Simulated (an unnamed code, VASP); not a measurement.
# CuWO4 in two plane-wave programs, part 2 of 2

Wanted: the spread between two codes on one cell, functional and k mesh. The cell is taken from a series of runs on this material, whose earlier steps may have relaxed, scaled, displaced or heated it; both programs get it as it stands.

VASP 6.6.1 and the unnamed code.

So far: Starting point; the unnamed code: single point, PBEsol, DFT+U, pair 1.

## (3) VASP: single point, PBEsol, DFT+U, pair 1

Level of this step: PBEsol, DFT+U (Cu d 6 eV), spin-polarised from a ferromagnetic start; plane waves and PAW (Cu, W, O) (VASP).

The same cell, functional, mesh and smearing now go to VASP, with its own data sets.

Lines of VASP's logs that name or quote its potential files are left out.

INCAR reads:

```
SYSTEM = CuWO4
PREC = Accurate
ENCUT = 520
EDIFF = 1E-06
NELM = 200
ISMEAR = -1
SIGMA = 0.05
LREAL = .FALSE.
ALGO = Normal
GGA = PS
NBANDS = 61
ISPIN = 2
MAGMOM = 0.68 0.68 0.01 0.01 0.05 0.05 0.06 0.06 0.13 0.13 0.02 0.02
LDAU = .TRUE.
LDAUTYPE = 2
LDAUL = 2 -1 -1
LDAUU = 6 0 0
LDAUJ = 0 0 0
LDAUPRINT = 1
LASPH = .TRUE.
LMAXMIX = 4
LORBIT = 11
LWAVE = .FALSE.
LCHARG = .FALSE.
ISIF = 2
GGA_COMPAT = .FALSE.
KPAR = 2
```

POSCAR reads:

```
CuWO4
1.0
    4.6964000000      0.0000000000      0.0000000000
    0.2074845662      4.8691813598      0.0000000000
    0.7315390857      0.1347758051      5.7810405412
Cu W O
2 2 8
Direct
    0.4962000000      0.7638000000      0.6621000000
    0.5038000000      0.2362000000      0.3379000000
    0.0166000000      0.7330000000      0.1745000000
    0.9834000000      0.2670000000      0.8255000000
    0.2481000000      0.5829000000      0.3556000000
    0.7519000000      0.4171000000      0.6444000000
    0.2243000000      0.5676000000      0.8769000000
    0.7757000000      0.4324000000      0.1231000000
    0.7293000000      0.9044000000      0.3859000000
    0.2707000000      0.0956000000      0.6141000000
    0.7845000000      0.9488000000      0.9036000000
    0.2155000000      0.0512000000      0.0964000000
```

KPOINTS reads:

```
Automatic mesh
0
Gamma
6 6 6
0 0 0
```

Potentials, in the order of the species: Cu, W and O (PBE family, release 64).

On the command line:

```console
$ mpirun -np 2 vasp_std
```

Numbers of over 12 decimals in the logs are rounded to 6 here.

The log of the run:

```text
[banner, memory and clock lines left out]
running    2 mpi-ranks, on    1 nodes
 distrk:  each k-point on    1 cores,    2 groups
 distr:  one band on    1 cores,    1 groups

 POSCAR found type information on POSCAR CuW O
 POSCAR found :  3 types and      12 ions
|                                                                             |
|               ----> ADVICE to this user running VASP <----                  |
|                                                                             |
|     You enforced a specific xc type in the INCAR file but a different       |
|     [... a line on the potential file left out ...]
|     I HOPE YOU KNOW WHAT YOU ARE DOING!                                     |
|                                                                             |

 LDA part: xc-table for (Slater+PW92), standard interpolation
 POSCAR, INCAR and KPOINTS ok, starting setup
 FFT: planning ... GRIDC
 FFT: planning ... GRID_SOFT
 FFT: planning ... GRID
 WAVECAR not read
 entering main loop
       N       E                     dE             d eps       ncg     rms          rms(c)
DAV:   1     0.100644070704E+04    0.10064E+04   -0.36641E+04 27726   0.163E+03
DAV:   2     0.734685579128E+02   -0.93297E+03   -0.83497E+03 29597   0.465E+02
DAV:   3    -0.100736692033E+03   -0.17421E+03   -0.16365E+03 30276   0.195E+02
DAV:   4    -0.112011446407E+03   -0.11275E+02   -0.11023E+02 35952   0.554E+01
DAV:   5    -0.112385071917E+03   -0.37363E+00   -0.37194E+00 34360   0.107E+01    0.791E+01
DAV:   6    -0.939277552559E+02    0.18457E+02   -0.67134E+01 43159   0.100E+02    0.184E+01
DAV:   7    -0.940801908976E+02   -0.15244E+00   -0.11732E+01 41231   0.398E+01    0.263E+01
DAV:   8    -0.938322439805E+02    0.24795E+00   -0.20351E+00 42139   0.330E+01    0.105E+01
DAV:   9    -0.938133254717E+02    0.18919E-01   -0.10291E+00 41459   0.300E+01    0.174E+00
DAV:  10    -0.938089024265E+02    0.44230E-02   -0.18646E-01 42056   0.716E+00    0.609E-01
DAV:  11    -0.938099570381E+02   -0.10546E-02   -0.36752E-02 36620   0.118E+00    0.295E-01
DAV:  12    -0.938094693259E+02    0.48771E-03   -0.30908E-03 46096   0.125E+00    0.209E-01
DAV:  13    -0.938093735692E+02    0.95757E-04   -0.12065E-03 40582   0.373E-01    0.666E-02
DAV:  14    -0.938093601098E+02    0.13459E-04   -0.56838E-05 43904   0.185E-01    0.333E-02
DAV:  15    -0.938093681502E+02   -0.80404E-05   -0.37215E-05 40320   0.640E-02    0.119E-02
DAV:  16    -0.938093698633E+02   -0.17130E-05   -0.12032E-06 22584   0.263E-02    0.875E-03
DAV:  17    -0.938093713720E+02   -0.15087E-05   -0.26469E-06 23601   0.313E-02    0.417E-03
DAV:  18    -0.938093720981E+02   -0.72608E-06   -0.14562E-06 19236   0.170E-02
   1 F= -.93809372E+02 E0= -.93809372E+02  d E =-.510705E-07  mag=     2.0000
```

OUTCAR, selected parts (step 3):

```text
ion  position               nearest neighbor table
   1  0.496  0.764  0.662-  10 1.93   7 1.94   9 1.95   6 2.03  11 2.30
   2  0.504  0.236  0.338-   9 1.93   8 1.94  10 1.95   5 2.03  12 2.30
   3  0.017  0.733  0.175-   5 1.73  12 1.86   9 1.89   8 1.94   7 2.05  11 2.24   4 3.11   4 3.27

  LATTYP: Found a triclinic cell.
 ALAT       =     4.6964000000
 B/A-ratio  =     1.4929153639
 C/A-ratio  =     1.0377310280
 COS(alpha) =     0.0048696994
 COS(beta)  =     0.0425731628
 COS(gamma) =     0.5654935949

 Subroutine GETGRP returns: Found  2 space group operations
 (whereof  2 operations were pure point group operations)

The static configuration has the point symmetry S_2 .

 Found    112 irreducible k-points:

   k-points           NKPTS =    112   k-points in BZ     NKDIM =    112   number of bands    NBANDS=     61

   dimension x,y,z NGX =    36 NGY =   36 NGZ =   48
   dimension x,y,z NGXF=    72 NGYF=   72 NGZF=   96

   ENCUT  =  520.0 eV  38.22 Ry    6.18 a.u.   8.73  9.06 10.84*2*pi/ulx,y,z

   NELECT =      82.0000    total number of electrons

 k-points in reciprocal lattice and weights: Automatic mesh
   0.00000000  0.00000000  0.00000000       0.005
   0.16666667 -0.00000000 -0.00000000       0.009
   0.33333333 -0.00000000 -0.00000000       0.009
   0.50000000  0.00000000  0.00000000       0.005
   0.00000000  0.16666667  0.00000000       0.009
   0.16666667  0.16666667  0.00000000       0.009
   0.33333333  0.16666667 -0.00000000       0.009
   0.50000000  0.16666667  0.00000000       0.009
  -0.33333333  0.16666667  0.00000000       0.009
[...]
o =  0.9865  v =  0.4157  0.5219  0.1331  0.6710  0.2946  0.0000  0.0000  0.0000  0.0000  0.0000      0.0000  0.0000  0.0000  0.0000  0.0000  0.0000  0.0000  0.0000  0.0000  0.0000
  o =  1.0206  v = -0.6806  0.2631 -0.4612  0.4268 -0.2695  0.0000  0.0000  0.0000  0.0000  0.0000      0.0000  0.0000  0.0000  0.0000  0.0000  0.0000  0.0000  0.0000  0.0000  0.0000

 average (electrostatic) potential at core
       1 -67.1068       2 -67.1068       3 -43.2029       4 -43.2029       5 -71.9052
       6 -71.9052       7 -71.5588       8 -71.5588       9 -71.3764      10 -71.3764
      11 -70.9400      12 -70.9400

 E-fermi :   3.4264

 spin component 1
 k-point     1 :       0.0000    0.0000    0.0000
  band No.  band energies     occupation
    ...
     38       1.5221      1.00000
     39       1.7948      1.00000
     40       2.1877      1.00000
     41       2.2174      1.00000
     42       2.4672      1.00000
     43       5.8800      0.00000
     44       6.1604      0.00000
     45       6.1871      0.00000
     46       6.6743      0.00000
     47       6.7625      0.00000
    ...

 k-point     2 :       0.1667   -0.0000   -0.0000
  band No.  band energies     occupation
    ...
     38       1.6015      1.00000
     39       1.8807      1.00000
     40       2.0931      1.00000
     41       2.2518      1.00000
     42       2.4022      1.00000
     43       5.8828      0.00000
     44       6.0705      0.00000
     45       6.1934      0.00000
     46       6.6330      0.00000
     47       6.8556      0.00000
    ...

 k-point     3 :       0.3333   -0.0000   -0.0000
  band No.  band energies     occupation
    ...
     38       1.7412      1.00000
     39       1.7967      1.00000
     40       2.0599      1.00000
     41       2.2822      1.00000
     42       2.5611      1.00000
     43       5.9502      0.00000
     44       5.9759      0.00000
     45       6.1455      0.00000
     46       6.6310      0.00000
     47       6.8382      0.00000
    ...

 k-point     4 :       0.5000    0.0000    0.0000
  band No.  band energies     occupation
    ...
     38       1.7243      1.00000
     39       1.8648      1.00000
     40       2.0451      1.00000
     41       2.4697      1.00000
     42       2.5580      1.00000
     43       5.9432      0.00000
     44       6.0168      0.00000
     45       6.1145      0.00000
     46       6.6837      0.00000
     47       6.7231      0.00000
    ...

 k-point     5 :       0.0000    0.1667    0.0000
  band No.  band energies     occupation
    ...
     38       1.6204      1.00000
     39       1.8562      1.00000
     40       2.0939      1.00000
     41       2.2063      1.00000
     42       2.5769      1.00000
     43       5.9582      0.00000
     44       6.0486      0.00000
     45       6.1629      0.00000
     46       6.5757      0.00000
     47       6.7405      0.00000
    ...

 k-point     6 :       0.1667    0.1667    0.0000
  band No.  band energies     occupation
    ...
     38       1.7242      1.00000
     39       1.7449      1.00000
     40       2.0250      1.00000
     41       2.2549      1.00000
     42       2.5746      1.00000
     43       5.9006      0.00000
     44       6.0082      0.00000
     45       6.2321      0.00000
     46       6.4937      0.00000
     47       6.7639      0.00000
    ...

  Total        1.1773624     -0.4003522      0.2877011     -0.2883614     -0.6809689      3.3285862
  in kB       14.2690058     -4.8520553      3.4867845     -3.4947865     -8.2529803     40.3406925
  external PRESSURE =       4.3012450 kB  Pullay stress =       0.0000000 kB

  energy-cutoff  :      520.00
  volume of cell :      132.20
      direct lattice vectors                 reciprocal lattice vectors
     4.696400000  0.000000000  0.000000000     0.212929052 -0.009073289 -0.026732742
     0.207484566  4.869181360  0.000000000     0.000000000  0.205373332 -0.004787954
     0.731539086  0.134775805  5.781040541     0.000000000  0.000000000  0.172979240

 POSITION                                       TOTAL-FORCE (eV/Angst)
 -----------------------------------------------------------------------------------
      2.97318      3.80832      3.82763         0.393837     -0.209430     -0.185094
      2.66224      1.19564      1.95341        -0.393837      0.209430      0.185094
      0.35770      3.59263      1.00879        -0.871887      3.095225     -0.605968
      5.27772      1.41133      4.77225         0.871887     -3.095225      0.605968
      1.54625      2.88617      2.05574         1.282779     -1.385009      0.944487
      4.08917      2.11779      3.72530        -1.282779      1.385009     -0.944487
      1.81266      2.88193      5.06939         0.018177      0.488061      0.448859
      3.82277      2.12202      0.71165        -0.018177     -0.488061     -0.448859
      3.89503      4.45570      2.23090         0.478030     -0.458543     -0.458846
      1.74039      0.54826      3.55014        -0.478030      0.458543      0.458846
      4.54221      4.74166      5.22375         0.294893      0.093087      0.073537
      1.09322      0.26229      0.55729        -0.294893     -0.093087     -0.073537
 -----------------------------------------------------------------------------------
    total drift:                                0.000000      0.000000      0.000000

  FREE ENERGIE OF THE ION-ELECTRON SYSTEM (eV)
  ---------------------------------------------------
  free  energy   TOTEN  =       -93.8093720981 eV

  energy  without entropy=      -93.8093720470  energy(sigma->0) =      -93.80937207

 total charge
# of ion       s       p       d       tot
------------------------------------------
    1        0.332   0.377   9.112   9.821
    2        0.332   0.377   9.112   9.821
    3        0.735   1.066   4.278   6.079
    4        0.735   1.066   4.278   6.079
    5        1.576   3.453   0.000   5.029
    6        1.576   3.453   0.000   5.029
    7        1.558   3.499   0.000   5.057
    8        1.558   3.499   0.000   5.057
    9        1.557   3.464   0.000   5.022
   10        1.557   3.464   0.000   5.022
   11        1.571   3.430   0.000   5.001
   12        1.571   3.430   0.000   5.001
--------------------------------------------------
tot         14.657  30.578  26.781  72.016

 magnetization (x)
# of ion       s       p       d       tot
------------------------------------------
    1       -0.000   0.002   0.746   0.748
    2       -0.000   0.002   0.746   0.748
    3        0.003   0.006   0.020   0.029
    4        0.003   0.006   0.020   0.029
    5        0.004   0.036   0.000   0.040
    6        0.004   0.036   0.000   0.040
    7        0.004   0.039   0.000   0.044
    8        0.004   0.039   0.000   0.044
    9        0.009   0.094   0.000   0.103
   10        0.009   0.094   0.000   0.103
   11        0.000   0.018   0.000   0.018
   12        0.000   0.018   0.000   0.018
--------------------------------------------------
tot          0.042   0.389   1.533   1.964

[... 6 further parts left out ...]
```

The data set W keeps the semicore shell frozen, which is cheaper and a little less accurate.

## (4) Side by side

Known differences besides the potentials themselves: VASP starts from the moments at which the unnamed code ended; U acts on the PAW sphere in VASP and on atomic orbitals in the unnamed code, so only states and trends compare; the data sets hold 114 valence electrons in the unnamed code (on its PAW soft_1 files) and 82 in VASP; the cutoff is 420 eV in the unnamed code and 520 eV in VASP; the unnamed code makes its cores anew for this functional, VASP keeps those of its PBE data sets; site moments are counted in spheres of each program's own size. Total energies have different zeros and are not compared.

The two programs side by side:

```
          quantity  unnamed  VASP  difference
 total moment (μB)    2.00  2.00        0.00
moment on Cu1 (μB)    0.68  0.75       -0.07
moment on Cu2 (μB)    0.68  0.75       -0.07
moment on O10 (μB)    0.13  0.10       +0.03
 moment on O9 (μB)    0.13  0.10       +0.03
 moment on O7 (μB)    0.06  0.04       +0.01
 moment on O8 (μB)    0.06  0.04       +0.01
```

## (5) the unnamed code: single point, PBEsol, DFT+U, pair 2

A single point takes one fixed geometry, so differences don't come from the geometry; what else differs is listed under the comparison.

The cell is taken from a series of runs on this material, whose earlier steps may have relaxed, scaled, displaced or heated it; both programs get it as it stands.

input.yaml reads:

```yaml
crystal:
  lattice:
    - [4.6964, 0.0, 0.0]
    - [0.2074845662, 4.8691813598, 0.0]
    - [0.7315390857, 0.1347758051, 5.7810405412]
  atoms:
    - { symbol: Cu, position: [0.4962, 0.7638, 0.6621], spin: 1.0 }
    - { symbol: Cu, position: [0.5038, 0.2362, 0.3379], spin: -1.0 }
    - { symbol: W, position: [0.0166, 0.733, 0.1745] }
    - { symbol: W, position: [0.9834, 0.267, 0.8255] }
    - { symbol: O, position: [0.2481, 0.5829, 0.3556] }
    - { symbol: O, position: [0.7519, 0.4171, 0.6444] }
    - { symbol: O, position: [0.2243, 0.5676, 0.8769] }
    - { symbol: O, position: [0.7757, 0.4324, 0.1231] }
    - { symbol: O, position: [0.7293, 0.9044, 0.3859] }
    - { symbol: O, position: [0.2707, 0.0956, 0.6141] }
    - { symbol: O, position: [0.7845, 0.9488, 0.9036] }
    - { symbol: O, position: [0.2155, 0.0512, 0.0964] }
magnetization:
  spin_polarized: true
kpoints:
  mp_grid: { grid: [6, 6, 6] }
hamiltonian:
  xc: pbesol
  hubbard:
    projectors: ortho-atomic
    sites: [{ species: Cu, l: d, u_eff: 6.0 }]
  pseudopotentials: { kind: paw, paw: { folder: soft_1 }, xc_functional: pbe }
scf:
  occupations: { method: fermi_dirac, width: 0.05 }
  max_iter: 120
  convergence: { dr2_threshold: 1.0e-08 }
```

On the command line:

```console
$ dft run input.yaml --threads 2 --pin off --max-ram 5632MiB --backend cpu --events-out ev --progress --plain --runs-dir out
```

The log of the run:

```text
[...]
Crystal: 12 atoms, lattice volume = 132.199 Å³
Basis set: ecut = 420 eV, 2573 PW (Γ)
Bands: 70, of which v1, the nominal top of the filled ones, is band 57 counted from 1 (56 counted from 0)
Symmetry: 1 space group operations
[...]
k-points: 112 of 216 (time reversal used)
[...]
Starting moments: Σ|m| = 2 μB on 2 of 12 sites
[...]
Free energy (F): -38176.271542 eV
[...]
Internal energy: -38176.271542 eV  (E = F + TS)
E sigma→0 (E₀):  -38176.271542 eV
Entropy (-TS):   -0.000000 eV (-0.000 meV/atom)
Fermi energy:    9.769114 eV
[...]
Occupation matrices written to <dir>
[key lines of the parts left out:]
SCF converged after 27 iterations
Magnetization: 0.0000 μB (57.0000 up, 57.0000 down)
```

Wall time 3.8 min (2 threads of Arm Neoverse V2, shared host); peak memory 1.7 GiB.

## (6) VASP: single point, PBEsol, DFT+U, pair 2

The same cell, functional, mesh and smearing now go to VASP, with its own data sets.

INCAR: that of step 3 with these lines changed.

```diff
@@ -10,5 +10,5 @@
 GGA = PS
-NBANDS = 61
+NBANDS = 59
 ISPIN = 2
-MAGMOM = 0.68 0.68 0.01 0.01 0.05 0.05 0.06 0.06 0.13 0.13 0.02 0.02
+MAGMOM = 0.67 -0.67 -0 0 -0.04 0.04 0.03 -0.03 -0.01 0.01 -0 0
 LDAU = .TRUE.
```

POSCAR is that of step 3.

KPOINTS is that of step 3.

On the command line:

```console
$ mpirun -np 2 vasp_std
```

The log of the run:

```text
[banner, memory and clock lines left out]
running    2 mpi-ranks, on    1 nodes
[...]
[... a notice as in an earlier step ...]

 LDA part: xc-table for (Slater+PW92), standard interpolation
 POSCAR, INCAR and KPOINTS ok, starting setup
[...]
entering main loop
       N       E                     dE             d eps       ncg     rms          rms(c)
DAV:   1     0.100759376341E+04    0.10076E+04   -0.37311E+04 26608   0.170E+03
DAV:   2     0.726398168288E+02   -0.93495E+03   -0.84279E+03 28762   0.472E+02
DAV:   3    -0.100284735306E+03   -0.17292E+03   -0.16282E+03 29221   0.201E+02
DAV:   4    -0.111981523713E+03   -0.11697E+02   -0.11461E+02 35416   0.581E+01
[...]
DAV:  16    -0.938171130768E+02   -0.28502E-05   -0.16229E-06 20904   0.342E-02    0.907E-03
DAV:  17    -0.938171141561E+02   -0.10793E-05   -0.30850E-06 24829   0.377E-02    0.414E-03
DAV:  18    -0.938171146803E+02   -0.52422E-06   -0.20143E-06 19432   0.176E-02
   1 F= -.93817115E+02 E0= -.93817115E+02  d E =-.628353E-08  mag=     0.0000
```

OUTCAR, selected parts (step 6):

```text
  Total        1.1196910     -0.3675106      0.3491991     -0.3037417     -0.6847493      3.3663069
  in kB       13.5700582     -4.4540326      4.2321076     -3.6811872     -8.2987966     40.7978473
  external PRESSURE =       4.4493778 kB  Pullay stress =       0.0000000 kB

 POSITION                                       TOTAL-FORCE (eV/Angst)
 -----------------------------------------------------------------------------------
      2.97318      3.80832      3.82763         0.403803     -0.274094     -0.139417
      2.66224      1.19564      1.95341        -0.403803      0.274094      0.139417
      0.35770      3.59263      1.00879        -0.850203      3.101557     -0.600499
      5.27772      1.41133      4.77225         0.850203     -3.101557      0.600499
      1.54625      2.88617      2.05574         1.280400     -1.398750      0.952631
      4.08917      2.11779      3.72530        -1.280400      1.398750     -0.952631
      1.81266      2.88193      5.06939         0.015338      0.501166      0.430164
      3.82277      2.12202      0.71165        -0.015338     -0.501166     -0.430164
      3.89503      4.45570      2.23090         0.453235     -0.451137     -0.448221
      1.74039      0.54826      3.55014        -0.453235      0.451137      0.448221
      4.54221      4.74166      5.22375         0.297550      0.099889      0.076056
      1.09322      0.26229      0.55729        -0.297550     -0.099889     -0.076056
 -----------------------------------------------------------------------------------
    total drift:                                0.000000      0.000000      0.000000

  FREE ENERGIE OF THE ION-ELECTRON SYSTEM (eV)
  ---------------------------------------------------
  free  energy   TOTEN  =       -93.8171146803 eV

  energy  without entropy=      -93.8171146741  energy(sigma->0) =      -93.81711468

 magnetization (x)
# of ion       s       p       d       tot
------------------------------------------
    1        0.000   0.001   0.741   0.742
    2       -0.000  -0.001  -0.741  -0.742
    3       -0.002  -0.002  -0.009  -0.014
    4        0.002   0.002   0.009   0.014
    5       -0.004  -0.027   0.000  -0.031
    6        0.004   0.027   0.000   0.031
    7        0.004   0.024   0.000   0.028
    8       -0.004  -0.024   0.000  -0.028
    9        0.000  -0.008   0.000  -0.007
   10       -0.000   0.008   0.000   0.007
   11       -0.000  -0.001   0.000  -0.002
   12        0.000   0.001   0.000   0.002
--------------------------------------------------
tot          0.000   0.000   0.000   0.000

[... 1 part as in an earlier step ...]

[... 2 further parts left out ...]
[key lines of the parts left out:]
E-fermi :   3.5145
```

The run ends at a pressure of 0.44 GPa, with forces up to 3.3 eV/Å.

## (7) Differences

What differs besides the data sets and the points named for the pairs above, as far as they apply: the data sets hold 114 valence electrons in the unnamed code (on its PAW soft_1 files) and 82 in VASP. Total energies have different zeros and are not compared.

Compared:

```
          quantity  unnamed  VASP  difference
moment on Cu1 (μB)    0.67   0.74       -0.07
moment on Cu2 (μB)   -0.67  -0.74       +0.07
```

## (8) Results

| Quantity | Value |
| --- | --- |
| difference in total moment (single point, PBEsol, DFT+U, pair 1) | 0 μB |
| difference in moment on Cu1 (single point, PBEsol, DFT+U, pair 2) | -0.070 μB |

**Reading.** The difference in total moment is 0 μB (single point, PBEsol, DFT+U, pair 1). The data sets hold unlike numbers of valence electrons (114 in the unnamed code and 82 in VASP), so part of the differences may come from the potentials. Pairs 1 and 2 hold one cell, so they aren't independent. How closely two codes agree says nothing of how well the functional describes the real material.

[Lines on the potential files, build, host, timing and source positions are cut from VASP's logs without a mark.]

[Logs are printed without paths, hosts, clocks, repeated set-up lines and the standing remarks that a program may print on its own settings, such as how far it seeks lower states.]

[Hosts, paths, dates, database ids (printed as entryN), source tags and the programs' standing remarks are cut or masked in the printed files.]

[VASP runs that did not converge can be left out without a line of their own.]
